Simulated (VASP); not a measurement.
# BaAlSiH (P3m1) in VASP: single point with r2SCAN

Aim: the single point of BaAlSiH with r2SCAN.

Program: VASP 6.6.1. These are calculated values, not measurements. Logs are shortened: lines on timing, memory, paths and dates and some standing lists are left out, and cuts for length are marked.

### 1 The cell of the first run

The structure is trigonal, space group P3m1 (No. 156). Conventional cell: a = 4.334 Å, b = 4.334 Å, c = 5.263 Å, α = 90.00°, β = 90.00°, γ = 120.00°. Ba (site symmetry 3m) has 3 H at 2.60 Å and 3 Si at 3.47 Å and 3 Al at 3.50 Å within 3.5 Å. Al (site symmetry 3m) has 1 H at 1.74 Å within 2.3 Å. Within 3.3 Å of Si (site symmetry 3m) lie 3 Al at 2.54 Å and 3 H at 3.30 Å. H (site symmetry 3m) has 1 Al at 1.74 Å within 2.3 Å.

### 2 Single point, r2SCAN

POSCAR reads:

```
BaAlSiH
1.0
    4.3342275200      0.0000000000      0.0000000000
   -2.1671137600      3.7535511400      0.0000000000
    0.0000000000      0.0000000000      5.2625520000
Ba Al Si H
1 1 1 1
Direct
    0.0000000000      0.0000000000      0.0004360000
    0.6666666667      0.3333333333      0.4652480000
    0.3333333333      0.6666666667      0.5423070000
    0.6666666667      0.3333333333      0.1349100000
```

INCAR.step1 reads:

```
SYSTEM = BaAlSiH
ALGO = Normal ; EDIFF = 1E-5
ENCUT = 550 ; GGA = PE
GGA_COMPAT = .False. ; ISMEAR = 0
LASPH = .True. ; LCHARG = .False.
LREAL = .False. ; LWAVE = .True.
NBANDS = 17 ; NELM = 120
PREC = Accurate ; SIGMA = 0.01
```

INCAR.step2 reads:

```
SYSTEM = BaAlSiH
ALGO = Normal ; EDIFF = 1E-6
ENCUT = 550 ; GGA_COMPAT = .False.
ISIF = 2 ; ISMEAR = 0
ISTART = 1 ; LASPH = .True.
LCHARG = .False. ; LMIXTAU = .True.
LREAL = .False. ; LWAVE = .False.
METAGGA = R2SCAN ; NBANDS = 17
NELM = 120 ; PREC = Accurate
SIGMA = 0.01
```

KPOINTS reads:

```
k-points
0
Gamma
  4 4 3
  0 0 0
```

Potentials or basis: VASP PAW PBE potentials, release 64 (Ba_sv, Al, Si, H).

The run is started by

```console
> cat potpaw_PBE.64/Ba_sv/POTCAR potpaw_PBE.64/Al/POTCAR potpaw_PBE.64/Si/POTCAR potpaw_PBE.64/H/POTCAR > POTCAR
> cp INCAR.step1 INCAR
> mpirun -np 1 vasp_std > vasp.out
> cp INCAR.step2 INCAR
> mpirun -np 1 vasp_std > vasp.out
```

OUTCAR:

```text
SYSTEM = BaAlSiH
   EDIFF = 1E-6
   ENCUT = 550
   ISIF = 2
   ISMEAR = 0
   ISTART = 1
   LASPH = .True.
   LREAL = .False.
   METAGGA = R2SCAN
   NELM = 120
   PREC = Accurate

 ion  position               nearest neighbor table
   1  0.000  0.000  0.000-   4 2.60   4 2.60   4 2.60   3 3.47   3 3.47   3 3.47   2 3.50   2 3.50
                             2 3.50   2 3.77   2 3.77   2 3.77   3 3.79   3 3.79   3 3.79
   2  0.667  0.333  0.465-   4 1.74   3 2.54   3 2.54   3 2.54   1 3.50   1 3.50   1 3.50   1 3.77
                             1 3.77   1 3.77
   3  0.333  0.667  0.542-   2 2.54   2 2.54   2 2.54   1 3.47   1 3.47   1 3.47   1 3.79   1 3.79
                             1 3.79
   4  0.667  0.333  0.135-   2 1.74   1 2.60   1 2.60   1 2.60

  LATTYP: Found a hexagonal cell.
 ALAT       =     4.3342275200
 C/A-ratio  =     1.2141845290

  Lattice vectors:

 A1 = (   4.3342275200,   0.0000000000,   0.0000000000)
 A2 = (  -2.1671137600,   3.7535511400,   0.0000000000)
 A3 = (   0.0000000000,   0.0000000000,   5.2625520000)

Analysis of symmetry for initial positions (statically):
=====================================================================
 Subroutine PRICEL returns:
 Original cell was already a primitive cell.

 Routine SETGRP: Setting up the symmetry group for a
 hexagonal supercell.

 Subroutine GETGRP returns: Found  6 space group operations
 (whereof  6 operations were pure point group operations)
 out of a pool of 24 trial point group operations.

The static configuration has the point symmetry C_3v.

Analysis of symmetry for dynamics (positions and initial velocities):
=====================================================================
 Subroutine PRICEL returns:
 Original cell was already a primitive cell.

 Routine SETGRP: Setting up the symmetry group for a
 hexagonal supercell.

 Subroutine GETGRP returns: Found  6 space group operations
 (whereof  6 operations were pure point group operations)
 out of a pool of 24 trial point group operations.

The dynamic configuration has the point symmetry C_3v.

 Subroutine INISYM returns: Found  6 space group operations
 (whereof  6 operations are pure point group operations),
 and found     1 'primitive' translations

----------------------------------------------------------------------------------------

                                     Primitive cell

  volume of cell :      85.6151

  direct lattice vectors                    reciprocal lattice vectors
     4.334227520  0.000000000  0.000000000     0.230721621  0.133207190  0.000000000
    -2.167113760  3.753551140  0.000000000     0.000000000  0.266414380  0.000000000
     0.000000000  0.000000000  5.262552000     0.000000000  0.000000000  0.190021875

  length of vectors
     4.334227520  4.334227522  5.262552000     0.266414380  0.266414380  0.190021875

  position of ions in fractional coordinates (direct lattice)
     0.000000000  0.000000000  0.000436000
     0.666666667  0.333333333  0.465248000
     0.333333333  0.666666667  0.542307000
     0.666666667  0.333333333  0.134910000

  ion indices of the primitive-cell ions
   primitive index   ion index
                 1           1
                 2           2
                 3           3
                 4           4

----------------------------------------------------------------------------------------

 KPOINTS: k-points

Automatic generation of k-mesh.
 Grid dimensions read from file:
 generate k-points for:    4    4    3

 Generating k-lattice:

  Cartesian coordinates                     Fractional coordinates (reciprocal lattice)
     0.057680405  0.033301798  0.000000000     0.250000000 -0.000000000  0.000000000
     0.000000000  0.066603595  0.000000000     0.000000000  0.250000000  0.000000000
     0.000000000  0.000000000  0.063340625     0.000000000  0.000000000  0.333333333

  Length of vectors
     0.066603595  0.066603595  0.063340625

  Shift w.r.t. Gamma in fractional coordinates (k-lattice)
     0.000000000  0.000000000  0.000000000

 Subroutine IBZKPT returns following result:
 ===========================================

 Found      9 irreducible k-points:

 Following reciprocal coordinates:
            Coordinates               Weight
  0.000000  0.000000  0.000000      1.000000
  0.250000  0.000000  0.000000      6.000000
  0.500000  0.000000  0.000000      3.000000
  0.250000  0.250000  0.000000      6.000000
  0.000000  0.000000  0.333333      2.000000
  0.250000  0.000000  0.333333      6.000000
  0.000000  0.250000  0.333333      6.000000
  0.500000  0.000000  0.333333      6.000000
  0.250000  0.250000  0.333333     12.000000
   k-points           NKPTS =      9   k-points in BZ     NKDIM =      9   number of bands    NBANDS=     17
   number of dos      NEDOS =    301   number of ions     NIONS =      4
   total plane-waves  NPLWV =  51840
   dimension x,y,z NGX =    36 NGY =   36 NGZ =   40
   dimension x,y,z NGXF=    72 NGYF=   72 NGZF=   80
   ions per type =               1   1   1   1
   NGX,Y,Z   is equivalent  to a cutoff of  13.81, 13.81, 12.64 a.u.
   NGXF,Y,Z  is equivalent  to a cutoff of  27.62, 27.62, 25.27 a.u.
 SYSTEM =  BaAlSiH
   PREC   = accura    normal or accurate (medium, high low for compatibility)
   ISTART =      1    job   : 0-new  1-cont  2-samecut
   ICHARG =      0    charge: 1-file 2-atom 10-const
   ISPIN  =      1    spin polarized calculation?
   LNONCOLLINEAR =      F non collinear calculations
   LSORBIT =      F    spin-orbit coupling
   LASPH  =      T    aspherical Exc in radial PAW
   ENCUT  =  550.0 eV  40.42 Ry    6.36 a.u.   8.29  8.29 10.06*2*pi/ulx,y,z
   NELM   =    120;   NELMIN=  2; NELMDL=  0     # of ELM steps
   EDIFF  = 0.1E-05   stopping-criterion for ELM
   LREAL  =      F    real-space projection
   EDIFFG = 0.1E-04   stopping-criterion for IOM
   NSW    =      0    number of steps for IOM
   IBRION =     -1    ionic relax: 0-MD 1-quasi-New 2-CG
   NFREE  =      0    steps in history (QN), initial steepest desc. (CG)
   ISIF   =      2    stress and relaxation
   ISYM   =      2    0-nonsym 1-usesym 2-fastsym
   POTIM  = 0.5000    time-step for ionic-motion
   TEBEG  =    0.0;   TEEND  =   0.0 temperature during run
   PSTRESS=    0.0 pullay stress
   NELECT =      18.0000    total number of electrons
   NUPDOWN=      -1.0000    fix difference up-down
   EMIN   =  10.00;   EMAX   =-10.00  energy-range for DOS
   EFERMI =   0.00;   METHOD = LEGACY
   ISMEAR =     0;   SIGMA  =   0.01  broadening in eV -4-tet -1-fermi 0-gaus
   EFERMI_NEDOS =   21; number of points for ismear=-14 and -15
   IALGO  =     38    algorithm
   IMIX   =      4    mixing-type and parameters
     AMIX     =   0.40;   BMIX     =  1.00
     AMIX_MAG =   1.60;   BMIX_MAG =  1.00
  volume/ion in A,a.u.               =      21.40       144.44
  Fermi-wavevector in a.u.,A,eV,Ry     =   0.973454  1.839562 12.893058  0.947613
  Thomas-Fermi vector in A             =   2.103835
   LORBIT       =      0    0 simple, 1 ext, 2 COOP (PROOUT), +10 PAW based schemes
   METAGGA = R2SCAN    functional components
   LHFCALC =     F    Hartree Fock is set to
   AEXX    =    0.0000 exact exchange contribution
   IVDW    =     0    specifies the selected vdW correction
   LEPSILON=     F    determine dielectric tensor
   LRPA    =     F    only Hartree local field effects (RPA)
 non-spin polarized calculation
 Gauss-broadening in eV      SIGMA  =   0.01
  energy-cutoff  :      550.00
  volume of cell :       85.62
 maximum number of plane-waves:      2528
 NGX is ok and might be reduce to    36
   NGX = 17   NGY = 17   NGZ = 21

 number of electron      18.0000000 magnetization

 Free energy of the ion-electron system (eV)
  ---------------------------------------------------
  ext. energy  EPLUGINS =         0.00000000
  ---------------------------------------------------
  free energy    TOTEN  =       -47.43838320 eV

  energy without entropy =      -47.43838320  energy(sigma->0) =      -47.43838320

 E-fermi :   3.4481     XC(G=0):  -9.5359

 val. band max:        3.3944963753   @ k =   0.0000   0.0000   0.3333
 cond. band min:       4.5344764374   @ k =   0.5000   0.0000   0.0000
 fundamental gap:      1.1399800621
 Fermi energy:         3.4481185275

 k-point     1 :       0.0000    0.0000    0.0000
  band No.  band energies     occupation
      1     -24.6658      2.00000
      2      -9.6250      2.00000
      3      -9.2616      2.00000
      4      -9.2615      2.00000
      5      -5.4739      2.00000
      6      -0.6782      2.00000
[... 9 lines left out ...]
     16       8.4711      0.00000
     17       8.5171      0.00000

 k-point     2 :       0.2500    0.0000    0.0000
  band No.  band energies     occupation
      1     -24.6411      2.00000
      2      -9.6439      2.00000
      3      -9.5461      2.00000
      4      -9.3259      2.00000
      5      -4.7409      2.00000
      6      -1.1249      2.00000
[... 9 lines left out ...]
     16       9.8856      0.00000
     17       9.9982      0.00000

 k-point     3 :       0.5000    0.0000    0.0000
  band No.  band energies     occupation
      1     -24.6163      2.00000
      2      -9.9551      2.00000
      3      -9.4811      2.00000
      4      -9.3887      2.00000
      5      -3.4543      2.00000
      6      -2.3791      2.00000
[... 9 lines left out ...]
     16      12.0839      0.00000
     17      12.5794      0.00000

 k-point     4 :       0.2500    0.2500    0.0000
  band No.  band energies     occupation
      1     -24.6163      2.00000
      2      -9.8333      2.00000
      3      -9.5331      2.00000
      4      -9.4799      2.00000
      5      -3.6334      2.00000
      6      -1.9037      2.00000
[... 9 lines left out ...]
     16      10.3803      0.00000
     17      11.2851      0.00000
[... 43 lines left out ...]
      1     -24.6393      2.00000
      2      -9.7028      2.00000
      3      -9.5842      2.00000
      4      -9.3189      2.00000
      5      -4.4416      2.00000
      6      -1.3724      2.00000
[... 9 lines left out ...]
     16       9.9274      0.00000
     17      10.8058      0.00000

 k-point     8 :       0.5000    0.0000    0.3333
  band No.  band energies     occupation
      1     -24.6147      2.00000
      2      -9.9146      2.00000
      3      -9.5575      2.00000
      4      -9.3800      2.00000
      5      -3.7616      2.00000
      6      -1.9698      2.00000
[... 9 lines left out ...]
     16      10.8623      0.00000
     17      11.1774      0.00000

 k-point     9 :       0.2500    0.2500    0.3333
  band No.  band energies     occupation
      1     -24.6147      2.00000
      2      -9.8002      2.00000
      3      -9.5621      2.00000
      4      -9.5101      2.00000
      5      -3.7424      2.00000
      6      -1.8851      2.00000
[... 9 lines left out ...]
     16      10.3560      0.00000
     17      10.8857      0.00000

------------------------ aborting loop because EDIFF is reached ----------------------------------------

  FORCE on cell =-STRESS in cart. coord.  units (eV):
  Direction    XX          YY          ZZ          XY          YZ          ZX
  --------------------------------------------------------------------------------------
  -------------------------------------------------------------------------------------
  Total       -0.0937621     -0.0937621     -0.2434003     -0.0000000      0.0000000      0.0000000
  in kB       -1.7546372     -1.7546372     -4.5549253     -0.0000000      0.0000000      0.0000000
  external PRESSURE =      -2.6880666 kB  Pullay stress =       0.0000000 kB

 VOLUME and BASIS-vectors are now :
 -----------------------------------------------------------------------------
  energy-cutoff  :      550.00
  volume of cell :       85.62
      direct lattice vectors                 reciprocal lattice vectors
     4.334227520  0.000000000  0.000000000     0.230721621  0.133207190  0.000000000
    -2.167113760  3.753551140  0.000000000     0.000000000  0.266414380  0.000000000
     0.000000000  0.000000000  5.262552000     0.000000000  0.000000000  0.190021875

 POSITION                                       TOTAL-FORCE (eV/Angst)
 -----------------------------------------------------------------------------------
      0.00000      0.00000      0.00229         0.000000      0.000000      0.036359
      2.16711      1.25118      2.44839        -0.000000     -0.000000     -0.098706
     -0.00000      2.50237      2.85392        -0.000000     -0.000000     -0.040366
      2.16711      1.25118      0.70997         0.000000     -0.000000      0.102712
 -----------------------------------------------------------------------------------
    total drift:                               -0.000000      0.000000      0.006874

  FREE ENERGIE OF THE ION-ELECTRON SYSTEM (eV)
  ---------------------------------------------------
  free  energy   TOTEN  =       -47.4383831976 eV

  energy  without entropy=      -47.4383831976  energy(sigma->0) =      -47.43838320
```

Run time: 2.4 min. Hardware: 1 thread of Intel Xeon 8259CL, shared host; peak memory 0.24 GiB.

Results:

* Free energy: -47.4384 eV
* Pressure: -0.3 GPa
* Largest force: 0.103 eV/Å
* Band gap on the k mesh: 1.14 eV (least direct gap 1.43 eV)

Forces on the atoms (eV/Å):
```
Ba   0.000  0.000  0.036
Al   0.000  0.000 -0.099
Si   0.000  0.000 -0.040
H    0.000  0.000  0.103
```

Caveat: the PAW data sets were made with another functional, which shifts forces and pressure a little; spin-orbit coupling is left out, which moves the levels of the heavy elements. A k mesh can miss the band edges.
